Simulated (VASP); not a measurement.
# NaSi15C15 (a cell with a defect) in VASP: settings compared, part 2 of 2

VASP 6.6.1.

## Step 3: Single point, LDA

INCAR reads:

```
ALGO = Normal
EDIFF = 1E-6
ENCUT = 520
GGA_COMPAT = F
ISIF = 2
ISMEAR = -1
LASPH = T
LCHARG = F
LREAL = Auto
LWAVE = F
NBANDS = 84
NELECT = 126.0
NELM = 120
PREC = Accurate
SIGMA = 0.01
```

KPOINTS reads:

```
Automatic mesh
0
Gamma
  1 1 1
  0.25 0.25 0.25
```

POSCAR reads:

```
NaSi15C15
1.0
    6.1879230256      0.0000000581      0.0000000000
   -3.0939615631      5.3588985078      0.0000000000
    0.0000000000      0.0000000000     10.1287833594
Si Na C
15 1 15
Direct
    0.3446596775      0.1761727219      0.9391061361
    0.0013519698     -0.0027342482      0.7429344781
    0.0030865221      0.0106696763      0.1867591145
    0.3364540647      0.6689245233      0.9372961011
    0.1869213326      0.7844791888      0.4233417007
    0.0074038024      0.5059860623      0.6873207208
   -0.0004039806      0.4932668015      0.1869655915
    0.8345954995      0.1727885551      0.9409434889
    0.6715135725      0.3463533333      0.4326213264
    0.5007496082     -0.0000645381      0.6856538074
    0.5006008862      0.0079229435      0.1847140908
    0.8338604158      0.6611044063      0.9424562028
    0.5992947124      0.7963234996      0.4218307562
    0.5106982101      0.5139452627      0.6868876902
    0.4885749752      0.4949237301      0.1859140962
    0.1279384710      0.2310775836      0.4643457724
    0.3451539095      0.1762342649      0.7473362683
    0.1630875943      0.3339277622      0.2403534516
    0.0024968589      0.0012342828     -0.0062871793
    0.3388830197      0.6707607595      0.7497879419
    0.1634026322      0.8347300894      0.2462786962
   -0.0158908223      0.5100960117      0.5079877608
    0.0038740485      0.5040520281     -0.0000594660
    0.8340153873      0.1692129616      0.7485352012
    0.6652769014      0.3389557075      0.2475368203
    0.5002220574      0.0135639553      0.4999253727
    0.5013449781      0.0033289426     -0.0010444941
    0.8357409106      0.6592363525      0.7556499827
    0.6626801628      0.8357058911      0.2430296367
    0.5493568734      0.5347165764      0.5076033140
    0.5039512204      0.5058402937     -0.0008840778
```

Potentials or basis: VASP PAW LDA potentials, release 64 (Si, Na_pv, C).

Run with:

```sh
> cat potpaw_LDA.64/Si/POTCAR potpaw_LDA.64/Na_pv/POTCAR potpaw_LDA.64/C/POTCAR > POTCAR
> mpirun -np 1 vasp_std > vasp.out
```

OUTCAR:

```text
EDIFF = 1E-6
   ENCUT = 520
   ISIF = 2
   ISMEAR = -1
   LASPH = T
   LREAL = Auto
   NELECT = 126.0
   NELM = 120
   PREC = Accurate

 ion  position               nearest neighbor table
   1  0.345  0.176  0.939-  27 1.87  31 1.87  19 1.92  17 1.94   2 2.71  12 3.01  15 3.03  11 3.03
                             8 3.04   4 3.07   3 3.11   4 3.11  10 3.13  14 3.13   8 3.15
   2  0.001  0.997  0.743-  28 1.82  24 1.82  17 1.84  19 2.54  12 2.71   1 2.71   8 2.72  14 3.07
                             6 3.11  10 3.14
   3  0.003  0.011  0.187-  18 1.82  21 1.90  29 1.91  19 1.96   7 3.00  15 3.00   8 3.06  11 3.09
                            11 3.10  12 3.10   1 3.11
   4  0.336  0.669  0.937-  31 1.88  23 1.89  27 1.90  20 1.90  15 3.07   1 3.07   6 3.09  12 3.09
[... 748 lines left out ...]

 VOLUME and BASIS-vectors are now :
 -----------------------------------------------------------------------------
  energy-cutoff  :      520.00
  volume of cell :      335.88
      direct lattice vectors                 reciprocal lattice vectors
     6.187923026  0.000000058  0.000000000     0.161605112  0.093302757  0.000000000
    -3.093961563  5.358898508  0.000000000    -0.000000002  0.186605511  0.000000000
     0.000000000  0.000000000 10.128783359     0.000000000  0.000000000  0.098728541

 POSITION                                       TOTAL-FORCE (eV/Angst)
 -----------------------------------------------------------------------------------
      1.58766      0.94409      9.51200        -0.134913     -0.006533      0.087325
     -3.07714      5.34425      7.52502         0.270003     -0.076963      0.008694
     -0.01391      0.05718      1.89164        -0.071941      0.019743      0.076293
      0.01233      3.58470      9.49367        -0.110153      0.093376     -0.033013
     -1.27049      4.20394      4.28794         0.144993     -0.143848      0.291460
     -1.51969      2.71153      6.96172         0.063302     -0.032840     -0.024884
[... 23 lines left out ...]
      1.74499      2.86549      5.14140         0.069285     -0.289003      0.089976
      1.55336      2.71075     10.11983         0.032683     -0.057897      0.045242
 -----------------------------------------------------------------------------------
    total drift:                               -0.000991     -0.010170      0.013294

  FREE ENERGIE OF THE ION-ELECTRON SYSTEM (eV)
  ---------------------------------------------------
  free  energy   TOTEN  =      -257.9385753934 eV

  energy  without entropy=     -257.9385753934  energy(sigma->0) =     -257.93857539
```

OSZICAR:

```text
N       E                     dE             d eps       ncg     rms          rms(c)
DAV:   1     0.490600612309E+03    0.49060E+03   -0.57303E+04  1008   0.139E+03
DAV:   2    -0.225259983608E+03   -0.71586E+03   -0.67160E+03  1208   0.272E+02
DAV:   3    -0.286758920519E+03   -0.61499E+02   -0.60736E+02  1232   0.835E+01
DAV:   4    -0.288979324677E+03   -0.22204E+01   -0.22090E+01  1256   0.169E+01
DAV:   5    -0.289070801324E+03   -0.91477E-01   -0.91389E-01  1368   0.344E+00    0.351E+01
DAV:   6    -0.258938181957E+03    0.30133E+02   -0.10303E+02  1144   0.249E+01    0.160E+01
DAV:   7    -0.258269684696E+03    0.66850E+00   -0.91580E+00  1304   0.928E+00    0.688E+00
DAV:   8    -0.258000100026E+03    0.26958E+00   -0.88084E-01  1232   0.288E+00    0.272E+00
DAV:   9    -0.257939738092E+03    0.60362E-01   -0.12100E-01  1200   0.128E+00    0.697E-01
DAV:  10    -0.257938904881E+03    0.83321E-03   -0.29970E-02  1248   0.541E-01    0.299E-01
DAV:  11    -0.257938551513E+03    0.35337E-03   -0.26549E-03  1256   0.196E-01    0.154E-01
DAV:  12    -0.257938584606E+03   -0.33093E-04   -0.66281E-04  1200   0.854E-02    0.495E-02
DAV:  13    -0.257938577686E+03    0.69197E-05   -0.77361E-05  1312   0.307E-02    0.182E-02
DAV:  14    -0.257938575805E+03    0.18815E-05   -0.12892E-05  1216   0.120E-02    0.670E-03
DAV:  15    -0.257938575393E+03    0.41150E-06   -0.23024E-06   760   0.565E-03
   1 F= -.25793858E+03 E0= -.25793858E+03  d E =-.235628E-13
```

stdout:

```text
POSCAR found type information on POSCAR SiNaC
 POSCAR found :  3 types and      31 ions
 scaLAPACK will be used
 LDA part: xc-table for (Slater(with rela. corr.)+CA(PZ))
 , standard interpolation
 POSCAR, INCAR and KPOINTS ok, starting setup
 FFT: planning ... GRIDC
 FFT: planning ... GRID_SOFT
 FFT: planning ... GRID
 WAVECAR not read
 entering main loop
 the old and the new charge density differ
 old charge density:   127.00000 new  126.00000
    0.351E+01
```

Wall time 6.7 min (1 thread of Intel Xeon 8481C, shared host); peak memory 0.39 GiB.

Results:

```
Free energy   : -257.9386 eV
Largest force : 0.649 eV/Å
```

Forces on the atoms (eV/Å):
```
Si  -0.135 -0.007  0.087
Si   0.270 -0.077  0.009
Si  -0.072  0.020  0.076
Si  -0.110  0.093 -0.033
Si   0.145 -0.144  0.291
Si   0.063 -0.033 -0.025
Si  -0.169  0.154 -0.107
Si  -0.149  0.060 -0.063
Si   0.151 -0.134  0.069
Si   0.081 -0.021 -0.078
Si  -0.127  0.069 -0.004
Si  -0.138  0.092 -0.058
Si  -0.155  0.248 -0.059
Si   0.055 -0.065 -0.004
Si   0.006 -0.010  0.019
Na  -0.008  0.108 -0.047
C   -0.205 -0.072  0.039
C    0.269 -0.319 -0.104
C    0.112 -0.035 -0.009
C   -0.166  0.057  0.040
C    0.169 -0.164 -0.099
C   -0.148  0.569 -0.275
C    0.087 -0.031 -0.008
C   -0.217  0.229  0.051
C    0.113 -0.110 -0.079
C    0.091 -0.124 -0.158
C    0.103 -0.060  0.017
C   -0.150  0.126  0.201
C    0.132 -0.071  0.174
C    0.069 -0.289  0.090
C    0.033 -0.058  0.045
```

Levels at points of the mesh, in eV from the Fermi level:
```csv
k point,band 59,band 60,band 61,band 62,band 63,band 64,band 65,band 66,band 67,band 68
"(0.25, 0.25, 0.25)",-2.19,-1.91,-1.70,-0.89,-0.30,0.51,1.58,2.49,2.85,3.14
```

Caveat: the k points lie up to 0.59 Å⁻¹ apart; the cell carries a net charge on a neutralising background, which shifts energy and pressure; the cell is charged against a uniform background, so pressure and absolute levels hang on convention.

## Step 4: Single point, PBE, collinear spin

INCAR reads:

```
SYSTEM = NaSi15C15
PREC     = Accurate       ! precision mode
ENCUT    = 520            ! plane-wave cutoff, eV
EDIFF    = 1E-6           ! SCF threshold, eV
ISMEAR   = -1             ! smearing method
SIGMA    = 0.01           ! smearing width, eV
LREAL    = Auto         
LASPH    = .TRUE.         ! aspherical terms in the spheres
NELM     = 200            ! most SCF steps
ALGO     = Normal         ! electronic algorithm
ISIF     = 2              ! what is computed and relaxed
LWAVE    = .FALSE.        ! write WAVECAR
LCHARG   = .FALSE.        ! write CHGCAR
ISPIN    = 2              ! spin polarisation
MAGMOM   = 0.01 0.07 0 0.01 0.02 0.01 0 0.01 0.01 0 0.01 0.01 0.02 0.01 0 0 0.01 -0.01 0 0 0.02 -0.01 0.02 0.01 0 0.01 0.02 0.04 0.02 0.01 0.02 ! initial moments
LORBIT   = 11             ! projections on sites
NUPDOWN  = 1.0            ! fixed moment
GGA      = PE             ! functional
NBANDS   = 88             ! bands
NELECT   = 129.0        
GGA_COMPAT= .FALSE.
```

KPOINTS reads:

```
regular mesh
0
G
  1 1 1
  0 0 0
```

POSCAR reads:

```
NaSi15C15
1.0
    6.1879230256      0.0000000581      0.0000000000
   -3.0939615631      5.3588985078      0.0000000000
    0.0000000000      0.0000000000     10.1287833594
Si Na C
15 1 15
Direct
    0.3369375749      0.1694617406      0.9362814815
    0.0081064193     -0.0042688586      0.6816501334
   -0.0010538885      0.0060307791      0.1865580020
    0.3367047044      0.6682251444      0.9376776394
    0.1610547656      0.8215317987      0.4414351382
    0.0041673951      0.5028626177      0.6856580840
    0.0012481385      0.4984248048      0.1896850484
    0.8382613214      0.1689828714      0.9370235349
    0.6703940580      0.3503226044      0.4403960220
    0.5063586400      0.0041644693      0.6872052469
    0.4971328249      0.0030655191      0.1891539299
    0.8383485485      0.6694205769      0.9359521327
    0.6459649041      0.8182478997      0.4340715162
    0.5090904517      0.5072315806      0.6841596288
    0.4894993116      0.4960347182      0.1865885313
    0.1274816496      0.2540799290      0.4512828898
    0.3435157139      0.1717473277      0.7509251066
    0.1613471728      0.3326226056      0.2343407557
    0.0012352127     -0.0009304914     -0.0012895554
    0.3396806329      0.6698332818      0.7507723385
    0.1625650326      0.8365303175      0.2511829029
   -0.0108844817      0.5132339175      0.5072521727
    0.0016287454      0.5043612403      0.0002630771
    0.8400211336      0.1663988464      0.7498405587
    0.6649225574      0.3385865789      0.2506587193
    0.5025271181      0.0113182897      0.5010856448
    0.5018992928      0.0033308354      0.0011293280
    0.8403866314      0.6678754579      0.7537053770
    0.6584696160      0.8327290295      0.2457348524
    0.5260111788      0.5205854099      0.5068136327
    0.5059322562      0.5034846381     -0.0015180391
```

Potentials or basis: VASP PAW PBE potentials, release 64 (Si, Na_pv, C).

Run with:

```sh
> cat potpaw_PBE.64/Si/POTCAR potpaw_PBE.64/Na_pv/POTCAR potpaw_PBE.64/C/POTCAR > POTCAR
> mpirun -np 1 vasp_gam > vasp.out
```

Run time: 2.9 min. Hardware: 1 thread of Intel Xeon 8481C, shared host; peak memory 0.55 GiB.

The run converged. Its results:

| Property | Result |
| --- | --- |
| Free energy | -187.3514 eV |
| Largest force | 2.297 eV/Å |
| Net moment | 1.00 μB per cell |
| Site moments | Si +0.01, +0.11, +0.03, +0.00, +0.04 (each value once); Na +0.00; C +0.01, -0.01, -0.00, +0.00, +0.02, +0.03 (each value once) μB |
| Valence electrons inside the program's atomic spheres | Si 1.68, 1.66, 1.67, 1.70 (each value once); Na 6.22; C 2.57, 2.61, 2.59, 2.58, 2.56, 2.53, 2.60, 2.62 (each value once) |

Forces on the atoms (eV/Å):
```
Si  -0.296  0.106  0.681
Si  -0.206 -0.220  1.798
Si   0.008  0.325  0.252
Si  -0.035  0.016  0.421
Si   0.742 -0.443 -0.661
Si  -0.078 -0.005  0.529
Si  -0.055 -0.007  0.322
Si   0.086 -0.010  0.530
Si   0.465 -0.033 -0.205
Si   0.179 -0.105  0.888
Si  -0.222  0.089  0.694
Si  -0.205 -0.024  0.495
Si  -0.668 -0.049 -0.447
Si   0.191  0.060  1.032
Si  -0.242 -0.114  0.430
Na  -0.060  0.205 -0.075
C   -0.088  0.063 -0.711
C    0.329 -0.353 -2.246
C    0.014  0.094 -0.360
C   -0.223  0.161 -0.617
C    0.402 -0.014 -0.151
C   -0.960  0.722  0.048
C    0.176  0.137 -0.416
C   -0.096  0.115 -0.599
C    0.129 -0.247 -0.034
C    0.014 -0.616 -0.517
C    0.154 -0.225 -0.474
C   -0.072 -0.325 -0.332
C    0.057  0.055  0.081
C    0.658  0.470 -0.043
C   -0.100  0.168 -0.310
```

Caveat: the k points lie up to 1.17 Å⁻¹ apart, too coarse for converged energies, forces and pressures; the cell carries a net charge on a neutralising background, which shifts energy and pressure; the cell is charged against a uniform background, so pressure and absolute levels hang on convention; the total moment is fixed, so each spin has its own Fermi level and the state may be an excited one.
